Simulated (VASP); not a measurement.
Te16Pd7 (a cell with a defect), 23 atoms in the cell. The cell holds a defect, 23 atoms: a = 8.077 Å, b = 8.077 Å, c = 10.262 Å, α = 90.00°, β = 90.00°, γ = 60.00°. 

- Program: VASP 6.6.1
- Task: single point
- Functional: PBE
- Potentials or basis: VASP PAW PBE potentials, release 64 (Pd, Te)
- Cutoff: 520 eV
- k mesh: 2 × 2 × 2
- Occupations: fermi-dirac, width 0.1 eV
- Spin: no spin polarisation
- Dipole correction: no
- Further INCAR settings: LREAL = Auto; ALGO = Fast; EDIFF = 1e-06; NBANDS = 100

Potentials or basis: VASP PAW PBE potentials, release 64 (Pd, Te).

Command:

```bash
$ cat potpaw_PBE.64/Pd/POTCAR potpaw_PBE.64/Te/POTCAR > POTCAR
$ mpirun -np 1 vasp_std > vasp.out
```

Hardware: 1 thread of Intel(R) Xeon(R) 6975P-C (Granite Rapids), with other jobs on the host.

Q: Estimate the wall time of this run.

A: Wall time 9.3 min on 1 thread of Intel(R) Xeon(R) 6975P-C (Granite Rapids), with other jobs on the host, peak memory 0.77 GiB. Counts: scf iterations 17, k points 8.
